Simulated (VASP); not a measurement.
# CoSi: U from linear response

Aim: the Hubbard U of CoSi from the response of a shell to a shift of its potential. The start is a cell from a database of measured crystal structures.

Main program and level: VASP 6.6.1; PBE, spin-polarised from an antiferromagnetic start; plane waves and PAW (Co, Co, Si), in the first sound run; inputs show where later runs differ.

Most raw output is cut from this account.

The database entry behind the starting cell differs from later determinations by our own check (0.1 to 0.3 % short, probably kX units), so it need not match the best structure at ambient conditions.

### 1. The starting structure

Symmetry: P2_13, No. 198, cubic system. Conventional cell: a = 4.438 Å, b = 4.438 Å, c = 4.438 Å, α = 90.00°, β = 90.00°, γ = 90.00°. Nearest to Co lie 7 Si at 2.28 to 2.47 Å. Si has 7 Co at 2.28 to 2.47 Å nearest. Farther neighbours are not listed.

### 2. Ground state

The shifted atom is typed as a species of its own, and density and orbitals are saved as the common start.

Contents of INCAR:

```
SYSTEM = CoSi
PREC = Normal
ENCUT = 350
EDIFF = 1E-06
NELM = 150
ISMEAR = 0
SIGMA = 0.05
LREAL = .FALSE.
ALGO = Normal
GGA = PE
NBANDS = 40
ISPIN = 2
MAGMOM = 2 -2 2 -2 0 0 0 0
LASPH = .TRUE.
LMAXMIX = 4
LORBIT = 11
LWAVE = .TRUE.
LCHARG = .TRUE.
KPAR = 2
AMIX = 0.2
BMIX = 1E-04
AMIX_MAG = 0.8
BMIX_MAG = 1E-04
```

Contents of POSCAR:

```
CoSi
1.0
    4.4380000000      0.0000000000      0.0000000000
    0.0000000000      4.4380000000      0.0000000000
    0.0000000000      0.0000000000      4.4380000000
Co Co Si
1 3 4
Direct
    0.8600000000      0.6400000000      0.3600000000
    0.6400000000      0.3600000000      0.8600000000
    0.3600000000      0.8600000000      0.6400000000
    0.1400000000      0.1400000000      0.1400000000
    0.1570000000      0.3430000000      0.6570000000
    0.3430000000      0.6570000000      0.1570000000
    0.6570000000      0.1570000000      0.3430000000
    0.8430000000      0.8430000000      0.8430000000
```

Contents of KPOINTS:

```
Automatic mesh
0
Gamma
4 4 4
0 0 0
```

The projector-augmented-wave data sets are Co, Co and Si (PBE family, release 64).

Run with:

```bash
mpirun -np 2 vasp_std
```

Run time: 28 s. Hardware: 2 MPI ranks of Intel Xeon 6975P-C (Granite Rapids), shared host; peak memory 0.39 GiB; 54 s of CPU time.

The k-mesh is coarse for a metal.

This step gave:

```yaml
electronic_cycles: 19
electrons: 52
free_energy_toten: -54.7378 eV
energy_at_zero_smearing: -54.7360 eV
fermi_energy: 12.05 eV
metallic: yes
```

The spin moment in the PAW sphere vanishes on all atoms.

Force by atom:

```
atom  x (eV/Å)  y (eV/Å)  z (eV/Å)   size
 Co1    -0.157     0.157    -0.157  0.272
 Co2     0.157    -0.157    -0.157  0.272
 Co3    -0.157    -0.157     0.157  0.272
 Co4     0.157     0.157     0.157  0.272
 Si5     0.020    -0.020     0.020  0.034
 Si6    -0.020     0.020     0.020  0.034
 Si7     0.020     0.020    -0.020  0.034
 Si8    -0.020    -0.020    -0.020  0.034
```

### 3. Shifted potential, frozen density, alpha -0.2

This step: PBE, with a shift of one shell's potential, spin-polarised from an antiferromagnetic start; plane waves and PAW (Co, Co, Si) (VASP 6.6.1).

With the density held, the shell's charge shows the bare response.

INCAR: that of step 2 with these lines changed.

```diff
@@ -16,4 +16,4 @@
 LORBIT = 11
-LWAVE = .TRUE.
-LCHARG = .TRUE.
+LWAVE = .FALSE.
+LCHARG = .FALSE.
 KPAR = 2
@@ -23 +23,7 @@
 BMIX_MAG = 1E-04
+LDAU = .TRUE.
+LDAUTYPE = 3
+LDAUL = 2 -1 -1
+LDAUU = -0.2 0 0
+LDAUJ = -0.2 0 0
+ICHARG = 11
```

POSCAR is that of step 2.

KPOINTS is that of step 2.

The WAVECAR or CHGCAR of an earlier step is read.

Run with:

```bash
mpirun -np 2 vasp_std
```

It took 8 s on 2 MPI ranks; peak memory 0.4 GiB; 15 s of CPU time.

Numbers from this step:

```yaml
electronic_cycles: 4
free_energy_toten: -53.2368 eV
energy_at_zero_smearing: -53.2353 eV
fermi_energy: 12.10 eV
```

Energy at zero smearing: -53.23531 eV.

### 4. Shifted potential, relaxed density, alpha -0.2

With self-consistency the other electrons screen the shift.

INCAR: that of step 3 with these lines changed.

```diff
@@ -28,2 +28 @@
 LDAUJ = -0.2 0 0
-ICHARG = 11
```

POSCAR is that of step 3.

KPOINTS is that of step 3.

Run with:

```bash
mpirun -np 2 vasp_std
```

Elapsed: 15 s, on 2 MPI ranks; peak memory 0.4 GiB.

Numbers from this step:

| Property | Result |
| --- | --- |
| electronic cycles | 9 |
| free energy (TOTEN) | -53.2230 eV |
| energy at zero smearing | -53.2213 eV |
| Fermi energy | 12.07 eV |

Force by atom:

```
atom  x (eV/Å)  y (eV/Å)  z (eV/Å)   size
 Co1    -0.169     0.169    -0.169  0.293
 Co2     0.156    -0.159    -0.160  0.274
 Co3    -0.160    -0.156     0.159  0.274
 Co4     0.159     0.160     0.156  0.274
 Si5     0.045    -0.045     0.045  0.079
 Si6    -0.005     0.023    -0.003  0.024
 Si7    -0.004     0.006    -0.023  0.024
 Si8    -0.023     0.003    -0.006  0.024
```

Energy at zero smearing: -53.22128 eV.

The run ends at a pressure of -0.31 GPa, with forces up to 0.29 eV/Å.

### 5. Shifted potential, frozen density, alpha -0.1

INCAR: that of step 4 with these lines changed.

```diff
@@ -26,3 +26,4 @@
 LDAUL = 2 -1 -1
-LDAUU = -0.2 0 0
-LDAUJ = -0.2 0 0
+LDAUU = -0.1 0 0
+LDAUJ = -0.1 0 0
+ICHARG = 11
```

POSCAR is that of step 4.

KPOINTS is that of step 4.

The WAVECAR or CHGCAR of an earlier step is read.

Run with:

```bash
mpirun -np 2 vasp_std
```

Wall time 7 s (2 MPI ranks); peak memory 0.4 GiB; 13 s of CPU time.

This step gave:

| Quantity | Value |
| --- | --- |
| electronic cycles | 3 |
| free energy (TOTEN) | -53.9830 eV |
| energy at zero smearing | -53.9813 eV |
| Fermi energy | 12.08 eV |

Energy at zero smearing: -53.98128 eV.

### 6. Shifted potential, relaxed density, alpha -0.1

INCAR: that of step 5 with these lines changed.

```diff
@@ -28,2 +28 @@
 LDAUJ = -0.1 0 0
-ICHARG = 11
```

POSCAR is that of step 5.

KPOINTS is that of step 5.

Run with:

```bash
mpirun -np 2 vasp_std
```

It took 13 s on 2 MPI ranks; peak memory 0.39 GiB; 25 s of CPU time.

This step gave:

```yaml
electronic_cycles: 8
free_energy_toten: -53.9796 eV
energy_at_zero_smearing: -53.9778 eV
fermi_energy: 12.06 eV
```

Force by atom:

```
atom  x (eV/Å)  y (eV/Å)  z (eV/Å)   size
 Co1    -0.163     0.163    -0.163  0.282
 Co2     0.156    -0.158    -0.159  0.273
 Co3    -0.159    -0.156     0.158  0.273
 Co4     0.158     0.158     0.156  0.273
 Si5     0.033    -0.033     0.033  0.056
 Si6    -0.013     0.021     0.008  0.026
 Si7     0.008     0.013    -0.021  0.026
 Si8    -0.021    -0.008    -0.013  0.026
```

Energy at zero smearing: -53.97782 eV.

The run ends at a pressure of -0.51 GPa, with forces up to 0.28 eV/Å.

### 7. Shifted potential, frozen density, alpha 0.1

INCAR: that of step 6 with these lines changed.

```diff
@@ -26,3 +26,4 @@
 LDAUL = 2 -1 -1
-LDAUU = -0.1 0 0
-LDAUJ = -0.1 0 0
+LDAUU = 0.1 0 0
+LDAUJ = 0.1 0 0
+ICHARG = 11
```

POSCAR is that of step 6.

KPOINTS is that of step 6.

The run starts from files that an earlier step left in the folder.

Run with:

```bash
mpirun -np 2 vasp_std
```

The job ended after 6.4 s (2 MPI ranks; peak memory 0.39 GiB).

Energy at zero smearing: -55.49922 eV.

### 8. Shifted potential, relaxed density, alpha 0.1

INCAR: that of step 7 with these lines changed.

```diff
@@ -28,2 +28 @@
 LDAUJ = 0.1 0 0
-ICHARG = 11
```

POSCAR is that of step 7.

KPOINTS is that of step 7.

Run with:

```bash
mpirun -np 2 vasp_std
```

Elapsed: 14 s, on 2 MPI ranks; peak memory 0.4 GiB.

Energy at zero smearing: -55.49586 eV.

The run ends at a pressure of -0.87 GPa, with forces up to 0.27 eV/Å.

### 9. Shifted potential, frozen density, alpha 0.2

INCAR: that of step 8 with these lines changed.

```diff
@@ -26,3 +26,4 @@
 LDAUL = 2 -1 -1
-LDAUU = 0.1 0 0
-LDAUJ = 0.1 0 0
+LDAUU = 0.2 0 0
+LDAUJ = 0.2 0 0
+ICHARG = 11
```

POSCAR is that of step 8.

KPOINTS is that of step 8.

The WAVECAR or CHGCAR of an earlier step is read.

Run with:

```bash
mpirun -np 2 vasp_std
```

The job ended after 8.6 s (2 MPI ranks; peak memory 0.39 GiB; 16 s of CPU time).

Energy at zero smearing: -56.27058 eV.

### 10. Shifted potential, relaxed density, alpha 0.2

INCAR: that of step 9 with these lines changed.

```diff
@@ -28,2 +28 @@
 LDAUJ = 0.2 0 0
-ICHARG = 11
```

POSCAR is that of step 9.

KPOINTS is that of step 9.

Run with:

```bash
mpirun -np 2 vasp_std
```

It took 17 s on 2 MPI ranks; peak memory 0.39 GiB.

Energy at zero smearing: -56.25738 eV.

The run ends at a pressure of -1.10 GPa, with forces up to 0.27 eV/Å.

### 11. Summary

This step: linear-response U, PBE; plane waves and PAW (VASP 6.6.1).

Derived from the runs above.

Numbers from this step:

- bare response: 0.8350 e/eV
- screened response: 0.1600 e/eV
- U from linear response: 5.052 eV

Electrons in the shell of the shifted atom against potential shift:

```
potential shift (eV)  frozen density (e)  relaxed density (e)
              -0.200                7.38                 7.52
              -0.100                7.47                 7.54
               0.000                7.55                 7.55
               0.100                7.64                 7.57
               0.200                7.72                 7.59
```

### 12. Results

```yaml
u_from_linear_response: 5.05 eV
bare_response: 0.835 e/eV
screened_response: 0.160 e/eV
```

What this shows: Linear response gives U = 5.1 eV for the d shell of Co. U = 1/χ − 1/χ₀, with χ the screened and χ₀ the bare slope of the shell's charge; in this program a positive shift raises the charge. The charges are printed to three decimals, which adds noise to both slopes. The value belongs to this projector sphere, magnetic state and cell; a small cell changes it, since the images are shifted too. The bare response exceeds the screened one, as it must for a positive U.

[Lines on the potential files, build, host, timing and source positions are cut from VASP's logs without a mark.]

[Logs are printed without paths, hosts, clocks, repeated set-up lines and the standing remarks that a program may print on its own settings, such as how far it seeks lower states.]

[Hosts, paths, dates, database ids (printed as entryN), source tags and the programs' standing remarks are cut or masked in the printed files.]

[Runs that stopped without an error message from VASP are left out.]

[In band tables of VASP the shares of atoms and orbitals are scaled to a sum of 1 inside the atoms' spheres.]
